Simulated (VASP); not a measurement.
# ZnS (F-43m): a series in uniaxial stress along [111]

How do the elastic response and the band edges of ZnS follow uniaxial stress along [111]?

Main program and level: VASP 6.6.1; LDA; plane waves and PAW (Zn, S), in the first sound run; inputs show where later runs differ.

### Step 1. The structure

The structure is cubic, space group F-43m (No. 216). The conventional cell has a = 5.410 Å, b = 5.410 Å, c = 5.410 Å, α = 90.00°, β = 90.00°, γ = 90.00°. Nearest to Zn lie 4 S at 2.34 Å. Nearest to S lie 4 Zn at 2.34 Å. Farther neighbours and most contacts between anions are not listed.

### Step 2. Relax the crystal, LDA

The series starts from the cell that this level prefers, so that zero strain is near zero stress.

This step took 2 runs in a row; the last is shown.

Level: LDA; plane waves and PAW (Zn, S).

File INCAR:

```
SYSTEM = ZnS
PREC = Accurate
ENCUT = 450
EDIFF = 1E-07
NELM = 120
ISMEAR = 0
SIGMA = 0.02
LREAL = .FALSE.
ALGO = Normal
GGA = CA
NBANDS = 15
LASPH = .TRUE.
LORBIT = 11
LWAVE = .FALSE.
LCHARG = .FALSE.
KPAR = 16
IBRION = 2
NSW = 40
ISIF = 3
EDIFFG = -0.005
POTIM = 0.4
```

File POSCAR:

```
ZnS
1.0
    0.0000000000      2.6503118737      2.6503118737
    2.6503118737      0.0000000000      2.6503118737
    2.6503118737      2.6503118737      0.0000000000
Zn S
1 1
Direct
    0.0000000000      0.0000000000      0.0000000000
    0.2500000000      0.2500000000      0.2500000000
```

File KPOINTS:

```
Automatic mesh
0
Gamma
10 10 10
0 0 0
```

The projector-augmented-wave data sets are Zn and S (LDA family, release 64).

Command:

```bash
$ mpirun -np 16 vasp_std
```

The program printed:

```text
[banner, memory and clock lines left out]
running   16 mpi-ranks, on    1 nodes
[...]
|                                                                             |
|           W    W    AA    RRRRR   N    N  II  N    N   GGGG   !!!           |
|           W    W   A  A   R    R  NN   N  II  NN   N  G    G  !!!           |
|           W    W  A    A  R    R  N N  N  II  N N  N  G       !!!           |
|           W WW W  AAAAAA  RRRRR   N  N N  II  N  N N  G  GGG   !            |
|           WW  WW  A    A  R   R   N   NN  II  N   NN  G    G                |
|           W    W  A    A  R    R  N    N  II  N    N   GGGG   !!!           |
|                                                                             |
|     For optimal performance we recommend to set                             |
|       NCORE = 2 up to number-of-cores-per-socket                            |
|     NCORE specifies how many cores store one orbital (NPAR=cpu/NCORE).      |
|     This setting can greatly improve the performance of VASP for DFT.       |
[...]
|     Unfortunately you need to use the default for GW and RPA                |
|     calculations (for HF NCORE is supported but not extensively tested      |
|     yet).                                                                   |
|                                                                             |

 LDA part: xc-table for (Slater(with rela. corr.)+CA(PZ))
 , standard interpolation
 POSCAR, INCAR and KPOINTS ok, starting setup
[...]
entering main loop
       N       E                     dE             d eps       ncg     rms          rms(c)
DAV:   1     0.844924030661E+02    0.84492E+02   -0.83039E+03  1417   0.133E+03
DAV:   2    -0.297509783230E+01   -0.87468E+02   -0.82414E+02  1599   0.256E+02
DAV:   3    -0.858274073889E+01   -0.56076E+01   -0.55833E+01  1753   0.659E+01
DAV:   4    -0.864432556642E+01   -0.61585E-01   -0.61569E-01  1669   0.714E+00
[...]
DAV:  11    -0.820746683206E+01    0.32619E-05   -0.10281E-05  2185   0.683E-02    0.404E-03
DAV:  12    -0.820746695400E+01   -0.12194E-06   -0.12543E-06  1697   0.113E-02    0.155E-03
DAV:  13    -0.820746695556E+01   -0.15573E-08   -0.39805E-08  1062   0.174E-03
   1 F= -.82074670E+01 E0= -.82074670E+01  d E =-.820747E+01
[...]
reached required accuracy - stopping structural energy minimisation
```

The job ended after 2 s (16 MPI ranks of AMD EPYC 9R45, shared host; peak memory 2.2 GiB).

The logs omit lines about the potential files and the build; timing stands in the text.

Parts of OUTCAR (step 2):

```text
  Total       -0.0065099     -0.0065099     -0.0065099      0.0000000     -0.0000000      0.0000000
  in kB       -0.2801330     -0.2801330     -0.2801330      0.0000000     -0.0000000      0.0000000
  external PRESSURE =      -0.2801330 kB  Pullay stress =       0.0000000 kB

 POSITION                                       TOTAL-FORCE (eV/Angst)
 -----------------------------------------------------------------------------------
      0.00000      0.00000      0.00000         0.000000      0.000000      0.000000
      1.32516      1.32516      1.32516        -0.000000     -0.000000     -0.000000
 -----------------------------------------------------------------------------------
    total drift:                                0.000001      0.000001      0.000001

  FREE ENERGIE OF THE ION-ELECTRON SYSTEM (eV)
  ---------------------------------------------------
  free  energy   TOTEN  =        -8.2074669556 eV

  energy  without entropy=       -8.2074669556  energy(sigma->0) =       -8.20746696

 reached required accuracy - stopping structural energy minimisation

[... 3 further parts left out ...]
[key lines of the parts left out:]
E-fermi :   2.5842
```

Numbers from this step:

```
energy(sigma→0) of the program : -8.2075 eV
stress, compression positive   : -0.03 along [111], -0.03 across it (mean), GPa
volume                         : 37.232 Å³
ionic steps                    : 1
```

### Step 3. Strain across the axis, LDA

One member in full: the axis is strained by -2 %, and the two directions across it are strained alike until their mean stress is under 0.012 GPa or five steps are spent.

This step took 3 runs, each at a new trial strain with the atoms of the one before; the last is shown.

Level: LDA; plane waves and PAW (Zn, S); cell typed or built by script.

INCAR: that of step 2 with these lines changed.

```diff
@@ -15,7 +15,7 @@
 LCHARG = .FALSE.
-KPAR = 16
-IBRION = 2
-NSW = 40
-ISIF = 3
-EDIFFG = -0.005
-POTIM = 0.4
+KPAR = 4
+IBRION = 1
+NSW = 25
+ISIF = 2
+EDIFFG = -0.004
+POTIM = 0.3
```

File POSCAR:

```
ZnS
1.0
   -0.0441609250      2.6193860990      2.6193860990
    2.6193860990     -0.0441609250      2.6193860990
    2.6193860990      2.6193860990     -0.0441609250
Zn S
1 1
Direct
    0.9982251331      0.9982251331      0.9982251331
    0.2517748669      0.2517748669      0.2517748669
```

KPOINTS is that of step 2.

Command:

```bash
$ mpirun -np 4 vasp_std
```

The program printed:

```text
[banner, memory and clock lines left out]
running    4 mpi-ranks, on    1 nodes
[...]
LDA part: xc-table for (Slater(with rela. corr.)+CA(PZ))
 , standard interpolation
 POSCAR, INCAR and KPOINTS ok, starting setup
[...]
entering main loop
       N       E                     dE             d eps       ncg     rms          rms(c)
DAV:   1     0.837104485930E+02    0.83710E+02   -0.84305E+03  3480   0.134E+03
DAV:   2    -0.330729835335E+01   -0.87018E+02   -0.81920E+02  3970   0.255E+02
DAV:   3    -0.858558013793E+01   -0.52783E+01   -0.52578E+01  4271   0.642E+01
DAV:   4    -0.864179191423E+01   -0.56212E-01   -0.56197E-01  4271   0.691E+00
[...]
DAV:  11    -0.820118008343E+01    0.32969E-05   -0.11627E-05  5486   0.733E-02    0.470E-03
DAV:  12    -0.820118018179E+01   -0.98360E-07   -0.13549E-06  4145   0.132E-02    0.200E-03
DAV:  13    -0.820118018906E+01   -0.72721E-08   -0.67740E-08  2713   0.266E-03
   1 F= -.82011802E+01 E0= -.82011802E+01  d E =-.820118E+01
 BRION: g(F)=  0.792E-05 g(S)=  0.000E+00
[...]
N       E                     dE             d eps       ncg     rms          rms(c)
DAV:   1    -0.820118534759E+01   -0.51658E-05   -0.68509E-04  3655   0.195E-01    0.683E-03
DAV:   2    -0.820118653327E+01   -0.11857E-05   -0.12540E-05  4180   0.274E-02    0.260E-03
DAV:   3    -0.820118650427E+01    0.29003E-07   -0.94310E-08  3498   0.292E-03
   2 F= -.82011865E+01 E0= -.82011865E+01  d E =-.631521E-05
 BRION: g(F)=  0.281E-05 g(S)=  0.000E+00 retain N=  1 mean eig= 2.47
 eig:   2.473
[...]
N       E                     dE             d eps       ncg     rms          rms(c)
DAV:   1    -0.820118750931E+01   -0.97604E-06   -0.14804E-03  3627   0.287E-01    0.101E-02
DAV:   2    -0.820118998951E+01   -0.24802E-05   -0.26381E-05  4180   0.398E-02    0.394E-03
DAV:   3    -0.820118993268E+01    0.56829E-07   -0.21529E-07  4179   0.430E-03
   3 F= -.82011899E+01 E0= -.82011899E+01  d E =-.342841E-05
 BRION: g(F)=  0.595E-12 g(S)=  0.000E+00 retain N=  1 mean eig= 2.47
 eig:   2.472
 reached required accuracy - stopping structural energy minimisation
```

Wall time 12 s (4 MPI ranks); peak memory 0.58 GiB.

Parts of OUTCAR (step 3):

```text
  Total        0.1967079      0.1967079      0.1967079      0.1967162      0.1967162      0.1967162
  in kB        8.5518210      8.5518210      8.5518210      8.5521816      8.5521816      8.5521816
  external PRESSURE =       8.5518210 kB  Pullay stress =       0.0000000 kB

 POSITION                                       TOTAL-FORCE (eV/Angst)
 -----------------------------------------------------------------------------------
      5.18588      5.18588      5.18588        -0.000002     -0.000002     -0.000002
      1.30739      1.30739      1.30739         0.000002      0.000002      0.000002
 -----------------------------------------------------------------------------------
    total drift:                               -0.000011     -0.000011     -0.000011

  FREE ENERGIE OF THE ION-ELECTRON SYSTEM (eV)
  ---------------------------------------------------
  free  energy   TOTEN  =        -8.2011899327 eV

  energy  without entropy=       -8.2011899327  energy(sigma->0) =       -8.20118993

[... 1 part as in an earlier step ...]

[... 3 further parts left out ...]
[key lines of the parts left out:]
E-fermi :   2.7720
```

Numbers from this step:

```
energy(sigma→0) of the program : -8.2012 eV
stress, compression positive   : 2.57 along [111], 0.00 across it (mean), GPa
ionic steps                    : 3
```

### Step 4. Band edges, HSE06

Short lines in KPOINTS_OPT sample the zone centre along and across the axis, for masses, and the other valleys.

Level: HSE06; plane waves and PAW (Zn, S); cell typed or built by script.

File INCAR:

```
SYSTEM = ZnS
PREC = Accurate
ENCUT = 450
EDIFF = 1E-06
NELM = 100
ISMEAR = 0
SIGMA = 0.02
LREAL = .FALSE.
ALGO = Normal
LHFCALC = .TRUE.
AEXX = 0.25
GGA = PE
HFSCREEN = 0.2
LASPH = .TRUE.
NBANDS = 14
PRECFOCK = Fast
LWAVE = .FALSE.
LCHARG = .FALSE.
KPAR = 4
```

File POSCAR:

```
ZnS
1.0
   -0.0441609250      2.6193860990      2.6193860990
    2.6193860990     -0.0441609250      2.6193860990
    2.6193860990      2.6193860990     -0.0441609250
Zn S
1 1
Direct
    0.9983182141      0.9983182141      0.9983182141
    0.2516817859      0.2516817859      0.2516817859
```

File KPOINTS:

```
Automatic mesh
0
Gamma
5 5 5
0 0 0
```

File KPOINTS_OPT:

```
Line mode
6
Line-mode
Reciprocal
  0.00000000   0.00000000   0.00000000
  0.02386616   0.02386616   0.02386616

  0.00000000   0.00000000   0.00000000
 -0.01498772   0.01498772  -0.00000000

  0.31000000   0.31000000   0.00000000
  0.50000000   0.50000000   0.00000000

  0.00000000   0.31000000   0.31000000
  0.00000000   0.50000000   0.50000000

  0.45000000   0.45000000   0.45000000
  0.50000000   0.50000000   0.50000000

  0.45000000   0.00000000   0.00000000
  0.50000000   0.00000000   0.00000000

  0.42500000   0.42500000   0.00000000
  0.42464858   0.44584441   0.02084441

  0.50000000   0.50000000   0.50000000
  0.48501228   0.51498772   0.50000000
```

Command:

```bash
$ mpirun -np 4 vasp_std
```

The program printed:

```text
[banner, memory and clock lines left out]
running    4 mpi-ranks, on    1 nodes
[...]
|                                                                             |
|               ----> ADVICE to this user running VASP <----                  |
|                                                                             |
|     You enforced a specific xc type in the INCAR file but a different       |
|     [... a line on the potential file left out ...]
|     I HOPE YOU KNOW WHAT YOU ARE DOING!                                     |
|                                                                             |

 LDA part: xc-table for (Slater+PW92), standard interpolation
 found WAVECAR, reading the header
 POSCAR, INCAR and KPOINTS ok, starting setup
[...]
reading WAVECAR
 the WAVECAR file was read successfully
 initial charge from wavefunction
 entering main loop
       N       E                     dE             d eps       ncg     rms          rms(c)
DAV:   1    -0.838628259087E+01   -0.83863E+01   -0.12577E+00   686   0.362E+01    0.308E+00
DAV:   2    -0.833736409195E+01    0.48918E-01   -0.31563E-01   646   0.132E+01    0.212E+00
DAV:   3    -0.833601995552E+01    0.13441E-02   -0.32137E-02   676   0.338E+00    0.148E+00
DAV:   4    -0.833549628054E+01    0.52367E-03   -0.31868E-03   628   0.816E-01    0.914E-01
[...]
DAV:   8    -0.833529293172E+01    0.72547E-05   -0.39267E-06   636   0.155E-02    0.887E-02
DAV:   9    -0.833529072076E+01    0.22110E-05   -0.11445E-06   452   0.964E-03    0.475E-02
DAV:  10    -0.833528984806E+01    0.87270E-06   -0.54660E-07   434   0.685E-03
   1 F= -.83352898E+01 E0= -.83352898E+01  d E =-.236905E-22
 Start KPOINTS_OPT (optional k-point list driver)
k-point batch [1-19\48]
       N       E                     dE             ncg
DAV:   1     0.802039087548E+03   -0.32557E+04      532
DAV:   2    -0.127805152496E+04   -0.20801E+04      556
DAV:   3    -0.144560939254E+04   -0.16756E+03      634
DAV:   4    -0.144936634758E+04   -0.37570E+01      694
DAV:   5    -0.144940771075E+04   -0.41363E-01      730
DAV:   6    -0.144940844984E+04   -0.73909E-03      706
DAV:   7    -0.144940846787E+04   -0.18031E-04      700
DAV:   8    -0.144940846834E+04   -0.47498E-06      518
[...]
k-point batch [39-48\48]
       N       E                     dE             ncg
DAV:   1     0.580161041401E+04   -0.55147E+04      280
DAV:   2     0.474017226894E+04   -0.10614E+04      310
DAV:   3     0.466903290496E+04   -0.71139E+02      334
DAV:   4     0.466780407439E+04   -0.12288E+01      376
DAV:   5     0.466778904569E+04   -0.15029E-01      352
DAV:   6     0.466778875069E+04   -0.29500E-03      340
DAV:   7     0.466778874335E+04   -0.73384E-05      340
DAV:   8     0.466778874317E+04   -0.18197E-06      260
```

Run time: 3.2 min. Hardware: 4 MPI ranks; peak memory 0.99 GiB; 10 min of CPU time.

Parts of OUTCAR (step 4):

```text
  LATTYP: Found a trigonal (rhomboedric) cell.
 ALAT       =     3.7046345648
 COS(alpha) =     0.4830720818

 Subroutine GETGRP returns: Found  6 space group operations
 (whereof  6 operations were pure point group operations)

The static configuration has the point symmetry C_3v.

 Found     19 irreducible k-points:

   k-points           NKPTS =     19   k-points in BZ     NKDIM =    125   number of bands    NBANDS=     14

   dimension x,y,z NGX =    28 NGY =   28 NGZ =   28
   dimension x,y,z NGXF=    56 NGYF=   56 NGZF=   56

   ENCUT  =  450.0 eV  33.07 Ry    5.75 a.u.   6.41  6.41  6.41*2*pi/ulx,y,z

   NELECT =      18.0000    total number of electrons

  exchange ACFDT corr.  =         0.00000000  see jH, gK, PRB 81, 115126

 E-fermi :   2.3362

 k-point     1 :       0.0000    0.0000    0.0000
  band No.  band energies     occupation
    ...
      5      -5.5166      2.00000
      6      -5.5166      2.00000
      7       2.0584      2.00000
      8       2.0584      2.00000
      9       2.2053      2.00000
     10       5.7741      0.00000
     11       9.6321      0.00000
     12       9.6321      0.00000
     13      10.0268      0.00000
     14      15.3878      0.00000

 k-point     2 :       0.2000    0.0000    0.0000
  band No.  band energies     occupation
    ...
      5      -5.5200      2.00000
      6      -5.5164      2.00000
      7      -0.3525      2.00000
      8       1.6729      2.00000
      9       1.8029      2.00000
     10       7.0445      0.00000
     11       9.9982      0.00000
     12      10.2536      0.00000
     13      10.5277      0.00000
     14      14.3385      0.00000

 POSITION                                       TOTAL-FORCE (eV/Angst)
 -----------------------------------------------------------------------------------
      5.18588      5.18588      5.18588        -0.012607     -0.012607     -0.012607
      1.30739      1.30739      1.30739         0.012607      0.012607      0.012607
 -----------------------------------------------------------------------------------
    total drift:                                0.000071     -0.000008      0.000014

  FREE ENERGIE OF THE ION-ELECTRON SYSTEM (eV)
  ---------------------------------------------------
  free  energy   TOTEN  =        -8.3352898481 eV

  energy  without entropy=       -8.3352898481  energy(sigma->0) =       -8.33528985

[... 1 part as in an earlier step ...]

[... 7 further parts left out ...]
```

Numbers from this step:

```
energy(sigma→0) of the program : -8.3353 eV
```

### Step 5. The whole series

Hybrid runs start from orbitals of a short LDA run, not shown.

Runs beyond LDA use the data sets made with LDA; this shifts their levels slightly, and their total energies have another zero.

The other members went through these steps as far as the tables show, with the same cutoff and, step by step, the same mesh; 48 runs are not shown, of which 4 ended short or failed. The session took 2.1 core hours (wall time by ranks) on a shared machine.

```csv
strain along the axis (%),strain across the axis (%),"stress along the axis, tension positive (GPa)",energy above the unstrained row (meV/atom),"gap on the mesh, LDA (eV)"
-2.000,0.499,-2.566,3.137,2.091
-1.500,0.368,-1.922,1.785,2.108
-1.000,0.238,-1.265,0.819,2.124
-0.500,0.109,-0.650,0.218,2.139
0,-0.012,0.020,0.000,2.151
0.500,-0.138,0.656,0.161,2.127
1.000,-0.261,1.319,0.696,2.100
1.500,-0.383,1.968,1.602,2.072
2.000,-0.498,2.615,2.884,2.042
```

Slopes at zero strain, from cubics through all rows: strain ratio -0.250, stress over strain 130 GPa.

Band edges at HSE06, counted from the valence-band top at Γ, with one row partly withheld:

```csv
strain along the axis (%),gap (eV),conduction band at Γ (eV),Δ or X valley along z (eV),Δ or X valley along x (eV),L valley along [111] (eV),L valley along [-111] (eV),second valence level below the top (eV),third valence level below the top (eV)
-2.000,3.568,3.569,4.114,4.114,4.399,4.680,0.147,0.147
-1.500,3.587,3.587,4.154,4.154,?,4.682,0.111,0.111
-1.000,3.604,3.604,4.192,4.192,4.544,4.683,0.075,0.075
-0.500,3.620,3.621,4.228,4.228,4.619,4.686,0.036,0.036
0,3.633,3.633,4.260,4.260,4.689,4.688,0.000,0.001
```

Conduction masses, in electron masses:

```csv
strain along the axis (%),"conduction mass at Γ, along the axis","conduction mass at Γ, across it"
-2.000,0.224,0.197
-1.500,0.220,0.200
-1.000,0.214,0.200
-0.500,0.208,0.202
0,0.204,0.204
```

### Step 6. A fit to the known rows

The quantity to fit is the splitting of the L valleys ([111] less [-111]) at HSE06: -0.281, -0.140, -0.068, 0.001 eV in the rows shown.

A least-squares parabola through the 4 rows shown, with d the strain along the axis less the strain across it, in %: E = − 5.20e-5 d² + 0.1124 d − 1.93e-5 (eV), r.m.s. residual 4.5e-4 eV.

For the withheld row, d = -1.868, the fit gives -0.2101 eV.

### Step 7. The withheld row

The calculation gives -0.2099 eV, so the prediction is 0.0002 eV too low.

The splitting is Ξu times 8/9 of d, with d as a fraction, so the linear term gives Ξu = 12.6 eV.

### Step 8. What came out

| Item | Value |
| --- | --- |
| Poisson ratio | 0.250 |
| Young's modulus along the axis | 130 GPa |
| gap of the unstrained cell, HSE06 | 3.63 eV |
| shear deformation potential Ξu of the L valleys | 12.6 eV |
| error of the predicted row | -0.2 meV |

As a check, the curvature of the energy gives 130 GPa for the same modulus (energy per volume = E/2 × strain²), 0 % from the slope of the stress. At HSE06 the lowest conduction valley is Γ throughout, and the gap runs between 3.57 and 3.63 eV. Hole masses are left out throughout, since the top bands are degenerate or cross in many series; of conduction masses, those of the Γ, L and (for Si and Ge under (001) strain) Δ valleys are kept where they change by under an eighth between rows. A measured gap of unstrained ZnS is 3.85 eV (arxiv:0911.5022, direct gap E0 at Gamma, 19 K); the static gaps here belong to the lattice relaxed at LDA. HSE06 ran on a coarser mesh than the semilocal levels. Spin-orbit coupling is left out at HSE06, so the valence splittings there lack it. Δ or X levels are the lowest on their line, refined by a parabola unless they lie at X; the gap is read from all points sampled and can differ from the lowest valley by some meV, or by tens of meV where strain moves the valence top off Γ. Temperature, zero-point motion and excitons are left out.

[Lines on the potential files, build, host, timing and source positions are cut from VASP's logs without a mark.]

[Logs are printed without paths, hosts, clocks, repeated set-up lines and the standing remarks that a program may print on its own settings, such as how far it seeks lower states.]

[Hosts, paths, dates, database ids (printed as entryN), source tags and the programs' standing remarks are cut or masked in the printed files.]

[In band tables of VASP the shares of atoms and orbitals are scaled to a sum of 1 inside the atoms' spheres.]
